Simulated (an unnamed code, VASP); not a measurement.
# AlHO2 in two plane-wave programs, part 2 of 2

Aim: how closely do two programs agree when they are given the same cell, functional and k mesh?  The structure shown is the end of the unnamed-code relaxation below.

VASP 6.6.1 and the unnamed code.

So far. Step 3 (VASP: single point, PBE with D3(BJ)): The run ends at a pressure of -0.10 GPa, with forces up to 0.11 eV/Å.

### Step 6. The unnamed code: single point, PBE

Level of this step: the unnamed code beside VASP: Kohn-Sham DFT, plane waves, PBE (unnamed code).

A single point gives forces, pressure and levels at one fixed geometry, so differences don't come from the geometry; what else differs is listed under the comparison.

The cell is taken from a series of runs on this material, whose earlier steps may have relaxed or scaled it; both programs get it as it stands.

input.yaml

```yaml
crystal:
  lattice:
    - [1.43822193, -5.98058471, 0.0]
    - [1.43822193, 5.98058471, 0.0]
    - [0.0, 0.0, 3.72176722]
  atoms:
    - { symbol: Al, position: [0.68038876, 0.31961124, 0.72685256] }
    - { symbol: Al, position: [0.31961124, 0.68038876, 0.22685256] }
    - { symbol: O, position: [0.07669808, 0.92330192, 0.72233532] }
    - { symbol: O, position: [0.92330192, 0.07669808, 0.22233532] }
    - { symbol: O, position: [0.29151567, 0.70848433, 0.72736507] }
    - { symbol: O, position: [0.70848433, 0.29151567, 0.22736507] }
    - { symbol: H, position: [0.01901649, 0.98098351, 0.91954706] }
    - { symbol: H, position: [0.98098351, 0.01901649, 0.41954706] }
kpoints:
  mp_grid: { grid: [6, 6, 5] }
scf:
  occupations: { method: fixed }
hamiltonian:
  xc: pbe
output:
  forces: true
  stress: true
  efg:
    quadrupole_moments_barn: { Al: 0.1466, O: -0.02558, H: 0.00285783 }
  write_density: true
  write_potential: true
  elf: true
  volumetric_format: npy
```

Started as:

```
dft run input.yaml --threads 4 --pin off --max-ram 6144MiB --backend cpu --events-out ev --progress --plain --runs-dir out
```

Numbers of over 12 decimals in the logs are rounded to 6 here.

Log:

```text
[...]
Crystal: 8 atoms, lattice volume = 64.025 Å³
Basis set: ecut = 420 eV, 1251 PW (Γ), FFT grids on a1+a2, a2, a3, exchange–correlation on 40×90×50 points (8 copies of the dense FFT grid, shifted against one another)
Bands: 24, of which v1, the nominal top of the filled ones, is band 16 counted from 1 (15 counted from 0)
Symmetry: 4 space group operations
[...]
k-point 0: bands = [... 12 lower, 3.9520, 4.5094, 4.5693, 5.2462, 10.6991, 14.3104, 14.7447, 15.2749, ... 4 higher]
  k-point 1: bands = [... 12 lower, 3.9064, 3.9469, 4.3634, 4.9632, 11.5233, 14.7431, 14.9469, 14.9861, ... 4 higher]
  k-point 2: bands = [... 12 lower, 3.8539, 4.1429, 4.2906, 4.3099, 12.9922, 14.1440, 14.7526, 15.2558, ... 4 higher]
  k-point 38: bands = [... 12 lower, 3.8321, 4.3134, 4.3697, 4.7920, 13.3826, 14.2245, 14.7855, 15.7093, ... 4 higher]
[key lines of the parts left out:]
SCF converged after 6 iterations
Free energy (F): -3384.832711 eV
Fermi energy:    5.250281 eV
P = ⅓ Tr σ = 3.1828 GPa (31.828 kbar)
```

Elapsed: 1.9 s, on 4 threads of Arm Neoverse V2, shared host; peak memory 0.38 GiB.

The run ends at a pressure of 3.18 GPa, with forces up to 0.021 eV/Å.

### Step 7. VASP: single point, PBE

The same cell, functional and mesh now go to VASP, with its own data sets and cutoff.

INCAR

```
SYSTEM = AlHO2
PREC = Accurate
ENCUT = 520
EDIFF = 1E-06
NELM = 100
ISMEAR = 0
SIGMA = 0.01
LREAL = .FALSE.
ALGO = Normal
GGA = PE
NBANDS = 24
LORBIT = 11
LWAVE = .FALSE.
LCHARG = .FALSE.
KPAR = 2
ISIF = 2
```

POSCAR

```
AlHO2
1.0
    1.4382219300     -5.9805847100      0.0000000000
    1.4382219300      5.9805847100      0.0000000000
    0.0000000000      0.0000000000      3.7217672200
Al O H
2 4 2
Direct
    0.6803887600      0.3196112400      0.7268525600
    0.3196112400      0.6803887600      0.2268525600
    0.0766980800      0.9233019200      0.7223353200
    0.9233019200      0.0766980800      0.2223353200
    0.2915156700      0.7084843300      0.7273650700
    0.7084843300      0.2915156700      0.2273650700
    0.0190164900      0.9809835100      0.9195470600
    0.9809835100      0.0190164900      0.4195470600
```

KPOINTS

```
Automatic mesh
0
Gamma
6 6 5
0 0 0
```

Potentials, in the order of the species: Al, O and H (PBE family, release 64).

Started as:

```
mpirun -np 2 vasp_std
```

Log:

```text
[... set-up lines as in an earlier step ...]
 entering main loop
       N       E                     dE             d eps       ncg     rms          rms(c)
DAV:   1     0.144772569459E+03    0.14477E+03   -0.16648E+04  1872   0.124E+03
DAV:   2    -0.496390191224E+02   -0.19441E+03   -0.18747E+03  2552   0.274E+02
DAV:   3    -0.578930828538E+02   -0.82541E+01   -0.82262E+01  2488   0.573E+01
DAV:   4    -0.579594618896E+02   -0.66379E-01   -0.66368E-01  2168   0.602E+00
[...]
DAV:  13    -0.524635929853E+02   -0.29295E-05   -0.63139E-05  2296   0.641E-02    0.109E-02
DAV:  14    -0.524635926916E+02    0.29376E-06   -0.11657E-05  2136   0.311E-02    0.398E-03
DAV:  15    -0.524635928993E+02   -0.20772E-06   -0.14932E-06  1680   0.101E-02
   1 F= -.52463593E+02 E0= -.52463593E+02  d E =-.246610E-22
```

Parts of OUTCAR (step 7):

```text
  Total        1.1900298      1.2441076      1.2629331      0.0000000      0.0000000      0.0000000
  in kB       29.7796544     31.1329145     31.6040098      0.0000000      0.0000000      0.0000000
  external PRESSURE =      30.8388596 kB  Pullay stress =       0.0000000 kB

 POSITION                                       TOTAL-FORCE (eV/Angst)
 -----------------------------------------------------------------------------------
      1.43822     -2.15766      2.70518         0.000000     -0.001781     -0.012657
      1.43822      2.15766      0.84429         0.000000      0.001781     -0.012657
      1.43822      5.06319      2.68836         0.000000     -0.056777     -0.052309
      1.43822     -5.06319      0.82748         0.000000      0.056777     -0.052309
      1.43822      2.49372      2.70708         0.000000      0.003512     -0.002593
      1.43822     -2.49372      0.84620         0.000000     -0.003512     -0.002593
      1.43822      5.75313      3.42234         0.000000      0.080299      0.067560
      1.43822     -5.75313      1.56146         0.000000     -0.080299      0.067560
 -----------------------------------------------------------------------------------
    total drift:                               -0.000000     -0.000000     -0.001162

  FREE ENERGIE OF THE ION-ELECTRON SYSTEM (eV)
  ---------------------------------------------------
  free  energy   TOTEN  =       -52.4635928993 eV

  energy  without entropy=      -52.4635928993  energy(sigma->0) =      -52.46359290

[... 1 part as in an earlier step ...]

[... 2 further parts left out ...]
[key lines of the parts left out:]
E-fermi :   3.8112
```

The run ends at a pressure of 3.08 GPa, with forces up to 0.10 eV/Å.

### Step 8. Comparison

What differs besides the data sets and the points named for the pairs above, as far as they apply: fixed occupations in the unnamed code, narrow Gaussian smearing in VASP. Total energies have different zeros and are not compared.

Compared:

| quantity | unnamed code | VASP | difference |
| --- | --- | --- | --- |
| pressure (GPa) | 3.18 | 3.08 | +0.10 |
| gap on the k mesh (eV) | 5.449 | 5.441 | +0.008 |

Forces (eV/Å; atoms numbered as in POSCAR):

| atom | unnamed code x, y, z | VASP x, y, z |
| --- | --- | --- |
| Al1 | 0.000, -0.021, 0.001 | 0.000, -0.002, -0.013 |
| Al2 | 0.000, 0.021, 0.001 | 0.000, 0.002, -0.013 |
| O3 | 0.000, 0.001, -0.001 | 0.000, -0.057, -0.052 |
| O4 | 0.000, -0.001, -0.001 | 0.000, 0.057, -0.052 |
| O5 | 0.000, 0.004, 0.000 | 0.000, 0.004, -0.003 |
| O6 | 0.000, -0.004, 0.000 | 0.000, -0.004, -0.003 |
| H7 | 0.000, 0.000, 0.000 | 0.000, 0.080, 0.068 |
| H8 | 0.000, 0.000, 0.000 | 0.000, -0.080, 0.068 |

The forces differ by 38 meV/Å r.m.s., which is 100.9 % of the r.m.s. force of 0.04 eV/Å (both taken over all components).

### Step 9. Looking for the cause

The difference is large enough to ask for its cause, so further runs change the set-up of one program at a time, as the table lists.

| run | r.m.s. force difference (meV/Å) |
| --- | --- |
| as above | 38 |
| VASP with the data sets Al_GW, O_GW and H_GW and a cutoff of 670 eV | 24 |
| VASP with the data sets Al, O_h and H_h and a cutoff of 1230 eV | 7.0 |

### Step 10. Results

| Quantity | Value |
| --- | --- |
| r.m.s. force difference (single point, PBE with D3(BJ)) | 38 meV/Å |
| r.m.s. force difference (single point, PBE) | 38 meV/Å |

In words: The r.m.s. force difference is 38 meV/Å (single point, PBE with D3(BJ)), beyond the 12 meV/Å picked in this series as the mark of a large difference. For single point, PBE with D3(BJ): with VASP with the data sets Al, O_h and H_h and a cutoff of 1230 eV the r.m.s. force difference shrinks in size, from 38 to 7.0 meV/Å. For single point, PBE: with VASP with the data sets Al, O_h and H_h and a cutoff of 1230 eV the r.m.s. force difference shrinks in size, from 38 to 7.0 meV/Å. Differences of this kind measure data sets and numerical settings, not the functional's error against experiment.

[Lines on the potential files, build, host, timing and source positions are cut from VASP's logs without a mark.]

[Logs are printed without paths, hosts, clocks, repeated set-up lines and the standing remarks that a program may print on its own settings, such as how far it seeks lower states.]

[Hosts, paths, dates, database ids (printed as entryN), source tags and the programs' standing remarks are cut or masked in the printed files.]
